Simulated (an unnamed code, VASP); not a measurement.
# ZrO2 in two plane-wave programs, part 2 of 2

Wanted: the spread between two codes on one cell, functional and k mesh.  The cell is a member of a volume series, scaled by 1.02 from a relaxed one, so a pressure remains.

VASP 6.6.1 and the unnamed code.

So far: The starting structure; VASP: zone-centre phonons, LDA.

## (2) VASP: zone-centre phonons, LDA (continued)

Level of this step: LDA; plane waves and PAW (Zr_sv, O) (VASP).

Numbers of over 12 decimals in the logs are rounded to 6 here.

From OUTCAR (step 2):

```text
ion  position               nearest neighbor table
   1  0.000  0.000  0.000-   2 2.19   3 2.19   3 2.19   3 2.19   3 2.19   2 2.19   2 2.19   2 2.19

  LATTYP: Found a face centered cubic cell.
 ALAT       =     5.0642471402

 Subroutine GETGRP returns: Found 48 space group operations
 (whereof 48 operations were pure point group operations)

The static configuration has the point symmetry O_h .

 Found    104 irreducible k-points:

   k-points           NKPTS =    104   k-points in BZ     NKDIM =    104   number of bands    NBANDS=     18

   dimension x,y,z NGX =    28 NGY =   28 NGZ =   28
   dimension x,y,z NGXF=    56 NGYF=   56 NGZF=   56

   ENCUT  =  560.0 eV  41.16 Ry    6.42 a.u.   6.91  6.91  6.91*2*pi/ulx,y,z

   NELECT =      24.0000    total number of electrons

 k-points in reciprocal lattice and weights: Automatic mesh
   0.00000000  0.00000000  0.00000000       0.000
   0.07142857  0.00000000  0.00000000       0.003
   0.14285714  0.00000000  0.00000000       0.003
   0.21428571  0.00000000  0.00000000       0.003
   0.28571429  0.00000000  0.00000000       0.003
   0.35714286  0.00000000  0.00000000       0.003
   0.42857143  0.00000000  0.00000000       0.003
   0.50000000  0.00000000  0.00000000       0.001
   0.07142857  0.07142857  0.00000000       0.002
[...]
-0.28571429  0.42857143  0.21428571       0.009
  -0.28571429  0.50000000  0.21428571       0.004

 average (electrostatic) potential at core
       1 -75.4390       2 -67.5133       3 -67.5133

  Total       -1.0418904     -1.0418904     -1.0418904     -0.0000000      0.0000000     -0.0000000
  in kB      -51.4100409    -51.4100409    -51.4100409     -0.0000000      0.0000000     -0.0000000
  external PRESSURE =     -51.4100409 kB  Pullay stress =       0.0000000 kB

  energy-cutoff  :      560.00
  volume of cell :       32.47
      direct lattice vectors                 reciprocal lattice vectors
     0.000000000  2.532123570  2.532123570    -0.197462717  0.197462717  0.197462717
     2.532123570  0.000000000  2.532123570     0.197462717 -0.197462717  0.197462717
     2.532123570  2.532123570  0.000000000     0.197462717  0.197462717 -0.197462717

 POSITION                                       TOTAL-FORCE (eV/Angst)
 -----------------------------------------------------------------------------------
      0.00000      0.00000      0.00000         0.000000      0.000000     -0.000000
      1.26606      1.26606      1.26606         0.000000     -0.000000      0.000000
      3.79819      3.79819      3.79819        -0.000000      0.000000     -0.000000
 -----------------------------------------------------------------------------------
    total drift:                                0.000000      0.000000      0.000000

 MACROSCOPIC STATIC DIELECTRIC TENSOR (including local field effects in DFT)
 ------------------------------------------------------
           5.838820     0.000000    -0.000000
          -0.000000     5.838820    -0.000000
          -0.000000     0.000000     5.838820
 ------------------------------------------------------

 PIEZOELECTRIC TENSOR (including local field effects)  for field in x, y, z        (C/m^2)
          XX          YY          ZZ          XY          YZ          ZX
  --------------------------------------------------------------------------------
  x     0.00000     0.00000     0.00000     0.00000     0.00000     0.00000
  y     0.00000     0.00000     0.00000     0.00000     0.00000     0.00000
  z     0.00000     0.00000     0.00000     0.00000     0.00000     0.00000

 BORN EFFECTIVE CHARGES (including local field effects) (in |e|, cummulative output)
 ---------------------------------------------------------------------------------
 ion    1
    1     5.73643     0.00000     0.00000
    2    -0.00000     5.73643     0.00000
    3     0.00000     0.00000     5.73643
 ion    2
    1    -2.86821     0.00000     0.00000
    2     0.00000    -2.86821     0.00000
    3     0.00000     0.00000    -2.86821
 ion    3
    1    -2.86821     0.00000     0.00000
    2     0.00000    -2.86821     0.00000
    3     0.00000     0.00000    -2.86821

 Eigenvectors and eigenvalues of the dynamical matrix
 ----------------------------------------------------

   1 f  =   16.887617 THz   106.108026 2PiTHz  563.310265 cm-1    69.841540 meV
             X         Y         Z           dx          dy          dz
      0.000000  0.000000  0.000000     0.000000    0.000000   -0.000000
      1.266062  1.266062  1.266062    -0.037270    0.706124   -0.000000
      3.798185  3.798185  3.798185     0.037270   -0.706124    0.000000

   2 f  =   16.887617 THz   106.108026 2PiTHz  563.310265 cm-1    69.841540 meV
             X         Y         Z           dx          dy          dz
      0.000000  0.000000  0.000000     0.000000   -0.000000    0.000000
      1.266062  1.266062  1.266062     0.000000   -0.000000   -0.707107
      3.798185  3.798185  3.798185    -0.000000    0.000000    0.707107

   3 f  =   16.887617 THz   106.108026 2PiTHz  563.310265 cm-1    69.841540 meV
             X         Y         Z           dx          dy          dz
      0.000000  0.000000  0.000000     0.000000   -0.000000   -0.000000
      1.266062  1.266062  1.266062    -0.706124   -0.037270    0.000000
      3.798185  3.798185  3.798185     0.706124    0.037270    0.000000

   4 f  =    7.292424 THz    45.819650 2PiTHz  243.249074 cm-1    30.159028 meV
             X         Y         Z           dx          dy          dz
      0.000000  0.000000  0.000000     0.106142   -0.470910    0.165392
      1.266062  1.266062  1.266062    -0.126496    0.561212   -0.197107
      3.798185  3.798185  3.798185    -0.126496    0.561212   -0.197107

   5 f  =    7.292424 THz    45.819650 2PiTHz  243.249074 cm-1    30.159028 meV
             X         Y         Z           dx          dy          dz
      0.000000  0.000000  0.000000     0.013874   -0.166241   -0.482233
      1.266062  1.266062  1.266062    -0.016534    0.198120    0.574706
      3.798185  3.798185  3.798185    -0.016534    0.198120    0.574706

   6 f  =    7.292424 THz    45.819650 2PiTHz  243.249074 cm-1    30.159028 meV
             X         Y         Z           dx          dy          dz
      0.000000  0.000000  0.000000    -0.498917   -0.104807    0.021777
      1.266062  1.266062  1.266062     0.594589    0.124905   -0.025952
      3.798185  3.798185  3.798185     0.594589    0.124905   -0.025952

   7 f/i=    0.005716 THz     0.035915 2PiTHz    0.190667 cm-1     0.023640 meV
             X         Y         Z           dx          dy          dz
      0.000000  0.000000  0.000000    -0.262262   -0.166926    0.801859
      1.266062  1.266062  1.266062    -0.110031   -0.070033    0.336418
      3.798185  3.798185  3.798185    -0.110031   -0.070033    0.336418

   8 f/i=    0.005716 THz     0.035915 2PiTHz    0.190667 cm-1     0.023640 meV
             X         Y         Z           dx          dy          dz
      0.000000  0.000000  0.000000     0.422208   -0.749029   -0.017838
      1.266062  1.266062  1.266062     0.177136   -0.314254   -0.007484
      3.798185  3.798185  3.798185     0.177136   -0.314254   -0.007484

   9 f/i=    0.005716 THz     0.035915 2PiTHz    0.190667 cm-1     0.023640 meV
             X         Y         Z           dx          dy          dz
      0.000000  0.000000  0.000000     0.701842    0.388218    0.310366
      1.266062  1.266062  1.266062     0.294456    0.162876    0.130214
      3.798185  3.798185  3.798185     0.294456    0.162876    0.130214

 MACROSCOPIC STATIC DIELECTRIC TENSOR IONIC CONTRIBUTION
 ------------------------------------------------------
          35.524342     0.000000     0.000000
           0.000000    35.524342     0.000000
           0.000000     0.000000    35.524342
 ------------------------------------------------------

 ELASTIC MODULI CONTR FROM IONIC RELAXATION (kBar)
 Direction    XX          YY          ZZ          XY          YZ          ZX
 --------------------------------------------------------------------------------
 XX          -0.0000     -0.0000      0.0000      0.0000     -0.0000      0.0000
 YY          -0.0000     -0.0000     -0.0000      0.0000      0.0000      0.0000
 ZZ           0.0000     -0.0000     -0.0000     -0.0000      0.0000      0.0000
 XY           0.0000      0.0000     -0.0000   -254.6646     -0.0000     -0.0000
 YZ          -0.0000      0.0000      0.0000     -0.0000   -254.6646      0.0000
 ZX           0.0000      0.0000      0.0000     -0.0000      0.0000   -254.6646
 --------------------------------------------------------------------------------

 PIEZOELECTRIC TENSOR IONIC CONTR  for field in x, y, z        (C/m^2)
          XX          YY          ZZ          XY          YZ          ZX
  --------------------------------------------------------------------------------
  x    -0.00000    -0.00000    -0.00000    -0.00000    -0.00000     0.00000
  y    -0.00000     0.00000     0.00000     0.00000    -0.00000    -0.00000
  z     0.00000     0.00000    -0.00000    -0.00000     0.00000    -0.00000
```

## (3) the unnamed code: zone-centre phonons, LDA

The unnamed code runs on its default PAW (the set named soft_2) files.

The same cell, functional (in two slightly different forms) and mesh now go to the unnamed code, which takes its cutoff from its data sets.

Input file input.yaml:

```yaml
crystal:
  lattice:
    - [0.0, 2.5321235701, 2.5321235701]
    - [2.5321235701, 0.0, 2.5321235701]
    - [2.5321235701, 2.5321235701, 0.0]
  atoms:
    - { symbol: Zr, position: [0.0, 0.0, 0.0] }
    - { symbol: O, position: [0.25, 0.25, 0.25] }
    - { symbol: O, position: [0.75, 0.75, 0.75] }
hamiltonian:
  xc: lda
  pseudopotentials: { kind: paw }
kpoints:
  mp_grid: { grid: [14, 14, 14] }
scf:
  occupations: { method: fixed }
phonons:
  method: dfpt
  qpoints: [[0, 0, 0]]
  dielectric: true
  rigid_motions: translations
```

Started as:

```
dft run input.yaml --threads 4 --pin off --max-ram 9216MiB --backend cpu --events-out ev --progress --plain --runs-dir out
```

Log:

```text
Engine: dft, x86_64-unknown-linux-gnu
Pseudopotentials: kind: paw
Pseudopotential: Zr, paw, valence charge 12, recommended cutoff 420 eV (normal), Zr.paw
Pseudopotential: O, paw, valence charge 6, recommended cutoff 420 eV (normal), O.paw
Functional definition: SPW92
  exchange = slater_x
  correlation = pw_c
Crystal: 3 atoms, lattice volume = 32.470 Å³
Basis set: ecut = 420 eV, 609 PW (Γ), exchange–correlation on 48×48×48 points (8 copies of the dense FFT grid, shifted against one another)
Bands: 16, of which v1, the nominal top of the filled ones, is band 12 counted from 1 (11 counted from 0)
Symmetry: 48 space group operations
k-points: 428 of 2744 (irreducible under 4 space group operations, time reversal used)
Non-local potential: Zr, projectors of the file, l = 0: 3, l = 1: 2, l = 2: 2, l = 3: 2
Non-local potential: O, projectors of the file, l = 0: 2, l = 1: 2, l = 2: 1
PAW form: soft (Blöchl's): semilocal exchange-correlation on the pseudo side does not see the compensation charge
PAW frozen core: Zr, regenerated for the run's functional, and the local potential with it (the file was generated under x = pbe(κ = 0.804, μ = 0.219515), c = pbe(β = 0.066725))
PAW frozen core: O, regenerated for the run's functional, and the local potential with it (the file was generated under x = pbe(κ = 0.804, μ = 0.219515), c = pbe(β = 0.066725))
PAW one-centre angular grid: Zr, 590 points (default); XC on 64 Gauss nodes
PAW one-centre angular grid: O, 110 points (default); XC on 64 Gauss nodes
Initial density: superposition of atomic densities (neutral atoms: chi_scale 0, normalization atom), corrected by the library's trained network
Initial wavefunctions: pseudopotential atomic-orbital guess
Functional: x = slater, c = lda
SCF iter   1: F=—  HF=-5193.557443 eV  |F-HF|=—  |Δ(HF+E_count)|=         —  Δρ=1.68e-2  dr2=8.10e-2  ethr=1.77e-3  ⟨swp⟩=4.0  Hψ=29996  notcnv=0  defer=856
preconditioner: auto → none  [insulator: Δε(μ)=3.063 eV  Ē_g=17.146 eV  n_scr=14 (ndim 8)  ℏωp=30.6 eV  f_vac=0.023  ε∞_Penn≈4.2]
SCF iter   2: F=—  HF=-5193.548604 eV  |F-HF|=—  |Δ(HF+E_count)|=   8.84e-3  Δρ=1.29e-2  dr2=4.25e-2  ethr=3.38e-4  ⟨swp⟩=2.0  Hψ=14333  notcnv=0  defer=856
SCF iter   3: F=—  HF=-5193.537289 eV  |F-HF|=—  |Δ(HF+E_count)|=   1.13e-2  Δρ=2.43e-3  dr2=8.20e-4  ethr=1.77e-4  ⟨swp⟩=2.0  Hψ=10378  notcnv=0  defer=856
SCF iter   4: F=—  HF=-5193.537057 eV  |F-HF|=—  |Δ(HF+E_count)|=   2.32e-4  Δρ=3.44e-4  dr2=1.56e-5  ethr=3.42e-6  ⟨swp⟩=2.3  Hψ=11487  notcnv=0  defer=856
SCF iter   5: F=—  HF=-5193.537054 eV  |F-HF|=—  |Δ(HF+E_count)|=   2.47e-6  Δρ=2.50e-5  dr2=9.60e-8  ethr=6.48e-8  ⟨swp⟩=2.7  Hψ=10577  notcnv=0  defer=5
SCF iter   6: F=—  HF=-5193.537055 eV  |F-HF|=—  |Δ(HF+E_count)|=   3.59e-7  Δρ=5.59e-6  dr2=4.91e-9  ethr=4.00e-10  ⟨swp⟩=2.0  Hψ=11084  notcnv=0
SCF iter   7: F=-5193.537055 eV  HF=-5193.537055 eV  |F-HF|=4.37e-11  |Δ(HF+E_count)|=  5.55e-10  Δρ=6.72e-7  dr2=7.45e-11  ethr=1.00e-12  ⟨swp⟩=6.3  Hψ=43391  notcnv=0
SCF 1 converged in 7 iterations: F = -5193.537055 eV  dr2 = 7.45e-11
  greatest PAW one-centre occupation: 0.997 electrons in one spin orbital (limit 2), on the Zr atom at site 0 (counted from 0), in its partial waves of l = 0
NSCF: frozen V_eff on 2 k-points
DFPT response loops at Γ: preconditioner auto → none (the input reference at scf.mixing.eps_inf says where Resta's filter doesn't serve); β = 0.50; Broyden in place of MSR1
SCF converged after 7 iterations
Free energy (F): -5193.537055 eV
Harris-Foulkes:  -5193.537055 eV  (|F-HF|=4.37e-11)
Internal energy: -5193.537055 eV  (E = F + TS)
E sigma→0 (E₀):  -5193.537055 eV
Fermi energy:    12.034823 eV
--- Per-component energies (eV) ---
  E_band       = -61.686252
  E_kinetic    = 686.244981
  E_local      = -1131.487325  (includes V_loc(G=0)·N_el)
  E_nonlocal   = 179.191005
  E_hartree    = 370.189699
  E_xc         = -308.207908
  E_vxc        = -380.620971  (∫ρ·V_xc dr)
  E_paw        = -3142.188878  (= ΣΔE_a)
  E_vpaw       = -155.398577  (= ΣTr[D̂ρ^β])
  E_aug_tail   = 0.005149  (compensation charges beyond the density's cutoff)
  E_ewald      = -1847.848021
  E_core_change = 0.564244  (= ΣΔE_core)
  E_smearing   = -0.000000  (= −TS)
  E_closure    = 0.000000  (closes the sum)
  Σ components = -5193.537055   (vs F -5193.537055, Δ=0.00e0)
--- Band table (eV; the first three rows and the last of 428) ---
  k-point 0: bands = [... 8 lower, 6.6665, 11.4884, 11.4884, 11.4884, 15.3231, 15.3231, 18.5225, 21.6121]
  k-point 1: bands = [... 8 lower, 6.8163, 11.3545, 11.3806, 11.3806, 15.4361, 15.4361, 18.7056, 21.3939]
  k-point 2: bands = [... 8 lower, 7.2297, 11.0152, 11.1204, 11.1204, 15.7009, 15.7009, 19.0785, 20.9621]
  k-point 427: bands = [... 8 lower, 9.4475, 9.6438, 10.7200, 11.7150, 16.3885, 16.5925, 18.4649, 18.5982]
--- Phonons (Γ-DFPT): 2 representative perturbations + reference, on 428 of 2744 k-points (Σ response iterations 6) ---
  k mesh reduced under 4 symmetry operations, with k and −k counted as one. Each operation leaves every solved perturbation unchanged. A smaller set is not considered because the run solves the response to a homogeneous field
  ASR residual: 4.457e-4 → 0.000e0 eV/Å²; symmetrization residual: 7.522e-7 eV/Å²
  ASR residual per site (eV/Å²): 8.97e-5 4.46e-4 4.46e-4
  Γ frequencies (cm⁻¹): 0.00 0.00 0.00 239.39 239.39 239.39 561.19 561.19 561.19
  ε∞ (high-frequency dielectric tensor):
        5.829285    -0.000000     0.000000
        0.000000     5.829285     0.000000
       -0.000000    -0.000000     5.829285
  ε⁰ (static dielectric tensor: ions relaxed, cell fixed):
       42.528639     0.000000     0.000000
        0.000000    42.528639    -0.000000
        0.000000    -0.000000    42.528639
  ε⁰ − ε∞ (ionic part):
       36.699355     0.000000     0.000000
        0.000000    36.699355    -0.000000
        0.000000    -0.000000    36.699355
  softest optical mode at Γ: 239.39 cm⁻¹; the repairs (sum rule, projections) moved no ω² at Γ by more than (2.77 cm⁻¹)²
  Born effective charges Z* (e; rows j = field, columns β = displacement):
    site 0:
         5.73371   -0.00000    0.00000
         0.00000    5.73371   -0.00000
        -0.00000    0.00000    5.73371
    site 1:
        -2.86685    0.00000   -0.00000
         0.00000   -2.86685    0.00000
        -0.00000   -0.00000   -2.86685
    site 2:
        -2.86685    0.00000    0.00000
        -0.00000   -2.86685   -0.00000
         0.00000   -0.00000   -2.86685
  Z* charge neutrality: 3.687e-6 e pre-enforcement
  k-mesh period / interband length: 50.1 Å / 1.42 Å = 35.38 at k = (0.0000, 0.0000, 0.0000), direct gap 3.835 eV — 14 or more, which is no proof of convergence
  optical modes at Γ without the LO–TO term, one row a degenerate level:
      ω (cm⁻¹)  modes    IR ((D/Å)²/amu)
        239.39      3            96.0534
        561.19      3             0.0000
  optical modes at Γ + LO–TO along q̂ = [1.0000, 0.0000, 0.0000]:
      ω (cm⁻¹)  modes    IR ((D/Å)²/amu)
        239.39      2            64.0356
        561.19      3             0.0000
        646.60      1            32.0178
  optical modes at Γ + LO–TO along q̂ = [0.0000, 1.0000, 0.0000]:
      ω (cm⁻¹)  modes    IR ((D/Å)²/amu)
        239.39      2            64.0356
        561.19      3             0.0000
        646.60      1            32.0178
  optical modes at Γ + LO–TO along q̂ = [0.0000, 0.0000, 1.0000]:
      ω (cm⁻¹)  modes    IR ((D/Å)²/amu)
        239.39      2            64.0356
        561.19      3             0.0000
        646.60      1            32.0178
--- Phonons (arbitrary-q DFPT): 1 explicit q-point ---
  q = [0, 0, 0] (of the zone-centre solve; hermiticity 1.12e-7, symmetrization 1.55e-8): -0.00 -0.00 -0.00 239.39 239.39 239.39 561.19 561.19 561.19
  sum rule: each row above includes the acoustic sum rule's correction from the zone centre's row sums; it moved no ω² by more than (2.75 cm⁻¹)²
```

The job ended after 24 s (4 threads of Intel Xeon at 2.60GHz (Ice Lake), shared host; peak memory 1.2 GiB; 87 s of CPU time).

In the SCF lines HF is the Harris–Foulkes energy and dr2 the Hartree energy of the density residual, in eV; the loop may stop once dr2 is under the threshold and the program's other checks hold. Hψ counts applications of the Hamiltonian.

## (4) Side by side

Known differences besides the PAW data sets themselves: the two LDA forms differ slightly; the cutoff is 420 eV in the unnamed code and 560 eV in VASP; the unnamed code makes its cores anew for this functional, VASP keeps those of its LDA data sets. Total energies have different zeros and are not compared.

Compared:

```tsv
quantity	unnamed code	VASP	difference
ε∞ xx	5.83	5.84	-0.16 %
ε∞ yy	5.83	5.84	-0.16 %
ε∞ zz	5.83	5.84	-0.16 %
Born charge of Zr1 (mean of the diagonal) (e)	5.73	5.74	0.00
Born charge of O2 (mean of the diagonal) (e)	-2.87	-2.87	0.00
mode 4 to 6 (cm⁻¹)	239.4	243.2	-1.59 %
mode 7 to 9 (cm⁻¹)	561.2	563.3	-0.38 %
```

## (5) Results

| Quantity | Value |
| --- | --- |
| difference in mode 4 to 6 (zone-centre phonons, LDA, volume scaled by 1.02) | -1.6 % |

The difference in mode 4 to 6 is -1.6 % (zone-centre phonons, LDA), within the 3 % picked in this series as the mark of a large difference. How closely two codes agree says nothing of how well the functional describes the real material.

[Lines on the potential files, build, host, timing and source positions are cut from VASP's logs without a mark.]

[Logs are printed without paths, hosts, clocks, repeated set-up lines and the standing remarks that a program may print on its own settings, such as how far it seeks lower states.]

[Hosts, paths, dates, database ids (printed as entryN), source tags and the programs' standing remarks are cut or masked in the printed files.]
